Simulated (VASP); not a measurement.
**VASP 6.6.1, PBE single-point calculation, CaHN (strained database structure)**

INCAR

```
GGA = PE
LREAL = .FALSE.
LWAVE = .FALSE.
EDIFF = 1E-7
LASPH = .TRUE.
IBRION = -1
PREC = Accurate
NSW = 0
SIGMA = 0.02
NELM = 120
LCHARG = .FALSE.
NBANDS = 15
ENCUT = 520
ISIF = 2
ISMEAR = -1
```

KPOINTS

```
KPOINTS created by Atomic Simulation Environment
0
Gamma
10 10 10
0 0 0
```

KPOINTS_OPT

```
special points
9
Reciprocal
0.0000000000 0.0000000000 0.0000000000 1
0.0000000000 0.0000000000 0.5000000000 1
0.2500000000 0.2500000000 0.2500000000 1
0.0000000000 0.5000000000 0.0000000000 1
0.5000000000 0.5000000000 -0.5000000000 1
0.3469015169 0.6530984831 -0.3469015169 1
-0.3469015169 0.3469015169 0.3469015169 1
-0.1938030337 0.1938030337 0.5000000000 1
0.5000000000 0.5000000000 -0.1938030337 1
```

POSCAR

```
Ca H  N
 1.0000000000000000
    -1.7980553293999999    1.7980553293999999    2.8289453934000002
     1.7980553293999999   -1.7980553293999999    2.8289453934000002
     1.7244352757999999    1.7244352757999999   -2.8289453934000002
 Ca  H   N
   1   1   1
Cartesian
  0.0000000000000000 -0.0000000000000000  0.2968169004860164
 -0.0000000000000001  0.0000000000000001  3.6190420255824658
 -0.0000000000000000  0.0000000000000000  2.5907211366423040
```

VASP ran with the recommended PBE PAW datasets (16 valence electrons in the cell).

Command

```
mpirun -np 1 vasp_std
```

OSZICAR

```
N       E                     dE             d eps       ncg     rms          rms(c)
DAV:   1     0.104933345880E+03    0.10493E+03   -0.74448E+03  5130   0.102E+03
DAV:   2    -0.122141401301E+02   -0.11715E+03   -0.10973E+03  6378   0.278E+02
DAV:   3    -0.180648086089E+02   -0.58507E+01   -0.57994E+01  6905   0.588E+01
DAV:   4    -0.183841414487E+02   -0.31933E+00   -0.31919E+00  7096   0.115E+01
DAV:   5    -0.183864842217E+02   -0.23428E-02   -0.23427E-02  6658   0.116E+00    0.947E+00
DAV:   6    -0.159261443361E+02    0.24603E+01   -0.71227E+00  6320   0.187E+01    0.385E+00
DAV:   7    -0.158729692443E+02    0.53175E-01   -0.45130E-01  5312   0.627E+00    0.236E+00
DAV:   8    -0.158576587463E+02    0.15310E-01   -0.12287E-01  6586   0.302E+00    0.814E-01
DAV:   9    -0.158514855688E+02    0.61732E-02   -0.14667E-02  6159   0.902E-01    0.284E-01
DAV:  10    -0.158520805729E+02   -0.59500E-03   -0.16562E-03  6019   0.291E-01    0.427E-02
DAV:  11    -0.158521240260E+02   -0.43453E-04   -0.26872E-04  6341   0.117E-01    0.236E-02
DAV:  12    -0.158521240460E+02   -0.20064E-07   -0.39742E-05  5879   0.567E-02    0.578E-03
DAV:  13    -0.158521240300E+02    0.16006E-07   -0.44739E-06  6215   0.184E-02    0.392E-03
DAV:  14    -0.158521241921E+02   -0.16202E-06   -0.39948E-07  6222   0.559E-03    0.968E-04
DAV:  15    -0.158521242057E+02   -0.13619E-07   -0.59454E-08  3881   0.202E-03
   1 F= -.15852124E+02 E0= -.15852124E+02  d E =-.404968E-12
       N       E                     dE             ncg
DAV:   1     0.381668520079E+04   -0.57163E+04      270
DAV:   2     0.284452846780E+04   -0.97216E+03      340
DAV:   3     0.279967312391E+04   -0.44855E+02      387
DAV:   4     0.279776141047E+04   -0.19117E+01      359
DAV:   5     0.279774464554E+04   -0.16765E-01      350
DAV:   6     0.279774445458E+04   -0.19097E-03      344
DAV:   7     0.279774445359E+04   -0.98673E-06      364
DAV:   8     0.279774445358E+04   -0.11223E-07      233
```

From OUTCAR

```
k-points           NKPTS =    171   k-points in BZ     NKDIM =    171   number of bands    NBANDS=     15

   NELECT =      16.0000    total number of electrons

   dimension x,y,z NGX =    28 NGY =   28 NGZ =   28
   dimension x,y,z NGXF=    56 NGYF=   56 NGZF=   56

  energy-cutoff  :      520.00
  volume of cell :       35.09
      direct lattice vectors                 reciprocal lattice vectors
    -1.798055329  1.798055329  2.828945393     0.005935895  0.284014101  0.176744309
     1.798055329 -1.798055329  2.828945393     0.284014101  0.005935895  0.176744309
     1.724435276  1.724435276 -2.828945393     0.289949995  0.289949995  0.000000000

 k-points in reciprocal lattice and weights: KPOINTS created by Atomic Simulation Env
   0.00000000  0.00000000  0.00000000       0.001
   0.10000000  0.00000000  0.00000000       0.008
   0.20000000  0.00000000  0.00000000       0.008
   0.30000000  0.00000000  0.00000000       0.008
   0.40000000  0.00000000  0.00000000       0.008
   0.50000000  0.00000000  0.00000000       0.004
   0.10000000  0.10000000  0.00000000       0.004
   0.20000000  0.10000000  0.00000000       0.008
   ...

 E-fermi :   3.1766

 k-point     1 :       0.0000    0.0000    0.0000
  band No.  band energies     occupation
      1     -36.2927      2.00000
      2     -17.3149      2.00000
      3     -17.1738      2.00000
      4     -17.1616      2.00000
      5     -11.5791      2.00000
      6      -0.9737      2.00000
      7       2.6814      2.00000
      8       2.7367      2.00000
      9       4.9747      0.00000
     10       7.1200      0.00000
     11       8.1453      0.00000
     12       8.1877      0.00000
     13       8.2512      0.00000
     14       9.2205      0.00000
     15      14.8674      0.00000

 k-point     2 :       0.1000    0.0000    0.0000
  band No.  band energies     occupation
      1     -36.2887      2.00000
      2     -17.3335      2.00000
      3     -17.2072      2.00000
      4     -17.1678      2.00000
      5     -11.4959      2.00000
      6      -1.0916      2.00000
      7       2.3648      2.00000
      8       2.6256      2.00000
      9       5.3844      0.00000
     10       7.1743      0.00000
     11       7.8198      0.00000
     12       8.1192      0.00000
     13       8.8157      0.00000
     14       9.6031      0.00000
     15      15.1551      0.00000

 k-point     3 :       0.2000    0.0000    0.0000
  band No.  band energies     occupation
      1     -36.2784      2.00000
      2     -17.4141      2.00000
      3     -17.2714      2.00000
      4     -17.1697      2.00000
      5     -11.2807      2.00000
      6      -1.3967      2.00000
      7       1.7379      2.00000
      8       2.4048      2.00000
      9       6.1068      0.00000
     10       7.3317      0.00000
     11       8.0031      0.00000
     12       8.1900      0.00000
     13       9.5220      0.00000
     14      10.2902      0.00000
     15      15.2927      0.00000

 k-point     4 :       0.3000    0.0000    0.0000
  band No.  band energies     occupation
      1     -36.2655      2.00000
      2     -17.5482      2.00000
      3     -17.3075      2.00000
      4     -17.1712      2.00000
      5     -11.0182      2.00000
      6      -1.7701      2.00000
      7       1.1784      2.00000
      8       2.1415      2.00000
      9       6.5559      0.00000
     10       7.9016      0.00000
     11       8.5605      0.00000
     12       8.6219      0.00000
     13      10.1437      0.00000
     14      10.8265      0.00000
     15      14.5503      0.00000

 k-point     5 :       0.4000    0.0000    0.0000
  band No.  band energies     occupation
      1     -36.2550      2.00000
      2     -17.6591      2.00000
      3     -17.3278      2.00000
      4     -17.1723      2.00000
      5     -10.8067      2.00000
      6      -2.0717      2.00000
      7       0.8117      2.00000
      8       1.9367      2.00000
      9       6.8820      0.00000
     10       8.3909      0.00000
     11       9.0819      0.00000
     12       9.3555      0.00000
     13      10.6958      0.00000
     14      11.0358      0.00000
     15      13.5429      0.00000

 k-point     6 :       0.5000    0.0000    0.0000
  band No.  band energies     occupation
      1     -36.2510      2.00000
      2     -17.7008      2.00000
      3     -17.3348      2.00000
      4     -17.1727      2.00000
      5     -10.7258      2.00000
      6      -2.1872      2.00000
      7       0.6853      2.00000
      8       1.8605      2.00000
      9       7.0689      0.00000
     10       8.4557      0.00000
     11       9.3784      0.00000
     12       9.7188      0.00000
     13      10.8284      0.00000
     14      11.3811      0.00000
     15      12.8189      0.00000

 k-point     7 :       0.1000    0.1000    0.0000
  band No.  band energies     occupation
      1     -36.2830      2.00000
      2     -17.3817      2.00000
      3     -17.2126      2.00000
      4     -17.1992      2.00000
      5     -11.3705      2.00000
      6      -1.3573      2.00000
      7       2.1386      2.00000
      8       2.5054      2.00000
      9       5.8878      0.00000
     10       7.1897      0.00000
     11       7.9867      0.00000
     12       8.3364      0.00000
     13       8.7191      0.00000
     14      10.1947      0.00000
     15      15.4672      0.00000

 k-point     8 :       0.2000    0.1000    0.0000
  band No.  band energies     occupation
      1     -36.2719      2.00000
      2     -17.4744      2.00000
      3     -17.2649      2.00000
      4     -17.2041      2.00000
      5     -11.1532      2.00000
      6      -1.6933      2.00000
      7       1.6623      2.00000
      8       2.2532      2.00000
      9       6.5613      0.00000
     10       7.4086      0.00000
     11       8.3046      0.00000
     12       8.6089      0.00000
     13       9.3258      0.00000
     14      10.7088      0.00000
     15      15.1327      0.00000

 k-point     9 :       0.3000    0.1000    0.0000
  band No.  band energies     occupation
      1     -36.2598      2.00000
      2     -17.5853      2.00000
      3     -17.3081      2.00000
      4     -17.2033      2.00000
      5     -10.9291      2.00000
      6      -1.9863      2.00000
      7       1.1836      2.00000
      8       2.0062      2.00000
      9       6.9536      0.00000
     10       7.9449      0.00000
     11       8.7436      0.00000
     12       9.1620      0.00000
     13      10.0735      0.00000
     14      10.9976      0.00000
     15      13.9688      0.00000

 k-point    10 :       0.4000    0.1000    0.0000
  band No.  band energies     occupation
      1     -36.2512      2.00000
      2     -17.6633      2.00000
      3     -17.3335      2.00000
      4     -17.2006      2.00000
      5     -10.7826      2.00000
      6      -2.1387      2.00000
      7       0.8549      2.00000
      8       1.8441      2.00000
      9       7.1385      0.00000
     10       8.2895      0.00000
     11       9.2777      0.00000
     12       9.5537      0.00000
     13      10.6224      0.00000
     14      11.4492      0.00000
     15      12.8920      0.00000

 k-point    11 :       0.5000    0.1000    0.0000
  band No.  band energies     occupation
      1     -36.2494      2.00000
      2     -17.6744      2.00000
      3     -17.3423      2.00000
      4     -17.1962      2.00000
      5     -10.7682      2.00000
      6      -2.0882      2.00000
      7       0.7318      2.00000
      8       1.8149      2.00000
      9       6.9690      0.00000
     10       8.4189      0.00000
     11       9.3521      0.00000
     12       9.6641      0.00000
     13      10.9098      0.00000
     14      11.3357      0.00000
     15      12.9437      0.00000

 k-point    12 :      -0.4000    0.1000   -0.0000
  band No.  band energies     occupation
      1     -36.2552      2.00000
      2     -17.6107      2.00000
      3     -17.3366      2.00000
      4     -17.1910      2.00000
      5     -10.8903      2.00000
      6      -1.8387      2.00000
      7       0.8241      2.00000
      8       1.9237      2.00000
      9       6.6120      0.00000
     10       8.0797      0.00000
     11       9.0404      0.00000
     12       9.3872      0.00000
     13      10.6305      0.00000
     14      10.9283      0.00000
     15      14.0026      0.00000

 k-point    13 :      -0.3000    0.1000   -0.0000
  band No.  band energies     occupation
      1     -36.2663      2.00000
      2     -17.4908      2.00000
      3     -17.3199      2.00000
      4     -17.1870      2.00000
      5     -11.1026      2.00000
      6      -1.4766      2.00000
      7       1.1249      2.00000
      8       2.1316      2.00000
      9       6.3185      0.00000
     10       7.4010      0.00000
     11       8.6005      0.00000
     12       8.7658      0.00000
     13      10.0879      0.00000
     14      10.6797      0.00000
     15      15.0326      0.00000

 ...

  Total        0.4522460      0.4522460      0.6608980      0.4600185      0.0000000      0.0000000
  in kB       20.6514635     20.6514635     30.1793936     21.0063869      0.0000000      0.0000000
  external PRESSURE =      23.8274402 kB  Pullay stress =       0.0000000 kB

 POSITION                                       TOTAL-FORCE (eV/Angst)
 -----------------------------------------------------------------------------------
      0.00000      0.00000      0.29682        -0.000000     -0.000000      0.017592
      0.00000      0.00000      3.61904        -0.000000     -0.000000      0.271706
      0.00000      0.00000      2.59072         0.000000      0.000000     -0.289298
 -----------------------------------------------------------------------------------
    total drift:                               -0.000000     -0.000000     -0.000078

  FREE ENERGIE OF THE ION-ELECTRON SYSTEM (eV)
  ---------------------------------------------------
  free  energy   TOTEN  =       -15.8521242057 eV

  energy  without entropy=      -15.8521242057  energy(sigma->0) =      -15.85212421
```

- gap between bands v and c: 2.24 eV
- least direct gap: 2.24 eV
- pressure: 2.4 GPa
- largest force: 0.29 eV/Å

Band v is the last that the valence electrons fill when counted band by band, and c is the next.

The run took about 59 s on one core of a shared host (Intel Xeon Platinum 8488C) and held 0.28 GiB at most.
